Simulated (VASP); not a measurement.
Li3Nd under changes of volume

One of the cells (25.147 Å³/atom); the others are scaled copies at fixed shape and fractional positions:

```
Nd Li
1.0
     0.00000    3.69124    3.69124
     3.69124    0.00000    3.69124
     3.69124    3.69124    0.00000
Nd Li
1 3
Direct
  0.00000 0.00000 0.00000
  0.50000 0.50000 0.50000
  0.75000 0.75000 0.75000
  0.25000 0.25000 0.25000
```

The cell comes from a database or a generator and needn't be the stable form of this composition.

```yaml
Program: VASP 6.6.1
Functional: PBE
Potentials_or_basis: VASP PAW PBE potentials, release 64 (Nd, Li_sv)
Cutoff: 520 eV
k_mesh: 6 × 6 × 6
Occupations: fermi-dirac, width 0.05 eV
Spin: collinear spin, ferromagnetic start
Starting_moments: "[3.0, 0.0, 0.0, 0.0] μB"
```

```csv
volume (Å³/atom),energy over the lowest point (meV/atom),moment (μB per cell)
23.175,24.09,5.13
23.668,17.80,5.04
24.161,12.77,4.90
25.147,4.65,4.43
25.640,?,?
26.133,0.00,4.30
```

Q: What does the run at 25.640 Å³/atom give?

A: Energy over the lowest point 1.80 meV/atom; moment 4.35 μB per cell.

Worked out: A Birch-Murnaghan fit of order 3 (a polynomial in V^(-2/3)) to the other rows has no minimum within the range. It gives 1.95 meV/atom at 25.640 Å³/atom, against the run's 1.80. A parabola through the other rows of the moment, of slope -0.263 μB per Å³/atom there, gives 4.39 μB, against the run's 4.35.

Energies are extrapolated to zero smearing.

Caveats: the cutoff is under 1.25 times the usual one of these potentials, so pressure, stress and relaxed cells hold a basis-set (Pulay) error; the magnetic or orbital state may not be the lowest; without U or exact exchange the f levels are misplaced, which can close gaps and shift moments and volumes.

Cost: 6 timed runs behind this (PBE equation of state; inputs of 4 atoms) took 3.3 to 4.2 min of wall time each (median 3.8 min), on one MPI rank of Intel Xeon Platinum 8375C (Ice Lake). Launch command: `mpirun -np 1 vasp_std > vasp.out`. The hosts were shared with other jobs, which can slow a run.
